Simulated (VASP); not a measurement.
# Dynamics of SnPHO3 at finite temperature, part 4 of 6

Wanted: temperature, pressure and structure of SnPHO3 along a short trajectory. The start is a cell from a database of measured crystal structures.

VASP 6.6.1; RPBE; plane waves and PAW (Sn, P, O, H).

So far. Step 4 (Relax the host again, on a new basis): The run ended after 27 ionic steps, 0.031 eV below its first step, once forces and stress met EDIFFG = -0.03.

### 5. Molecular dynamics, ensemble langevin, n steps 150 (continued)

Second half of the stage. Pair distribution g(r) against r; read off at these points:

```
r (Å)    O-O   O-Sn    O-P  Sn-Sn   Sn-P    P-P
 0.04      0      0      0      0      0      0
 0.30      0      0      0      0      0      0
 0.64      0      0      0      0      0      0
 0.90      0      0      0      0      0      0
 1.24      0      0      0      0      0      0
 1.50      0      0   18.0      0      0      0
 1.84      0      0      0      0      0      0
 2.10      0   4.62      0      0      0      0
 2.44  0.996   2.52      0      0      0      0
 2.61   4.55      0      0      0      0      0
 2.70   1.98      0      0      0      0      0
 2.87   2.20      0      0      0      0      0
 2.96   1.69      0  0.058      0      0      0
 3.30  0.873  0.281  0.304      0   3.37      0
 3.56  0.846  0.886   1.27      0   4.89      0
 3.81   1.21   2.45  0.665      0  0.578      0
 3.90  0.927   2.65   1.04      0   1.26      0
 4.16  0.904   2.62   2.05      0      0      0
 4.50  0.369   1.08   2.34   1.81   3.13  0.453
 4.76   0.66  0.315  0.957      0   1.55   4.66
 4.93   1.35      0  0.724   5.22  0.472   2.14
 5.10   1.29  0.029   1.22   2.65  0.705   1.65
 5.36  0.657  0.586  0.178  0.799      0      0
 5.44   1.47  0.765  0.473  0.619      0      0
 5.70  0.591  0.996  0.612      0      0      0
 5.96  0.708  0.933  0.739  0.302      0   1.90
```

From every step, with the plain mean of all displacements taken off; figures from the saved frames alone differ a little. Table of mean square displacement by time:

```
time (fs)  Sn (Å²)  P (Å²)  O (Å²)  H (Å²)
      2.5   4.0e-4  0.0011  0.0016  0.0191
      5.0   0.0016  0.0037   0.006   0.059
      7.5   0.0035  0.0066  0.0118  0.0905
     10.0   0.0059  0.0093  0.0178  0.0971
     12.5   0.0082  0.0117  0.0239  0.0742
     15.0     0.01  0.0137  0.0309  0.0513
     17.5   0.0121  0.0151  0.0382  0.0587
     20.0    0.015  0.0163  0.0455   0.103
     22.5   0.0187   0.018  0.0525   0.154
     25.0   0.0225  0.0197  0.0583   0.161
     27.5   0.0258  0.0212  0.0626   0.131
     30.0   0.0282   0.021  0.0666   0.103
     32.5   0.0313  0.0193  0.0713   0.113
     35.0   0.0354  0.0176  0.0763   0.157
     37.5   0.0394  0.0176  0.0812   0.209
     40.0   0.0424  0.0191  0.0854   0.218
     42.5   0.0447  0.0209  0.0896   0.196
     45.0   0.0463  0.0222  0.0949   0.171
     47.5   0.0492   0.023  0.0988   0.154
     50.0    0.054   0.023   0.100   0.138
     52.5   0.0591   0.023   0.102   0.144
     55.0   0.0623  0.0219   0.105   0.146
     57.5   0.0631  0.0208   0.106   0.146
     60.0   0.0617  0.0196   0.108   0.162
     62.5   0.0618  0.0188   0.109   0.168
     65.0   0.0633  0.0199   0.112   0.162
     67.5   0.0643  0.0224   0.114   0.175
     70.0   0.0638  0.0264   0.115   0.179
     72.5   0.0635  0.0318   0.115   0.164
```

Wall times in the study that this comes from, which may hold more runs than are used here (VASP, RPBE, SnPHO3), all on 4 MPI ranks of Intel Xeon Platinum 8175M at 2.50GHz (Skylake/Cascade Lake), shared host:

| run | atoms | k-mesh | cutoff | wall time |
| --- | --- | --- | --- | --- |
| cell relaxation (not converged) | 12 | 3×3×4 | 520 eV | 9.7 min |
| cell relaxation | 12 | 3×3×4 | 520 eV | 7 min |
| dynamics of 150 steps | 24 | 1×1×1 | 340 eV | 8.6 min |
| dynamics of 200 steps | 24 | 1×1×1 | 340 eV | 11 min |

[end of part 4 of 6]

[Lines on the potential files, build, host, timing and source positions are cut from VASP's logs without a mark.]

[Logs are printed without paths, hosts, clocks, repeated set-up lines and the standing remarks that a program may print on its own settings, such as how far it seeks lower states.]

[Hosts, paths, dates, database ids (printed as entryN), source tags and the programs' standing remarks are cut or masked in the printed files.]

[Runs that stopped without an error message from VASP are left out.]
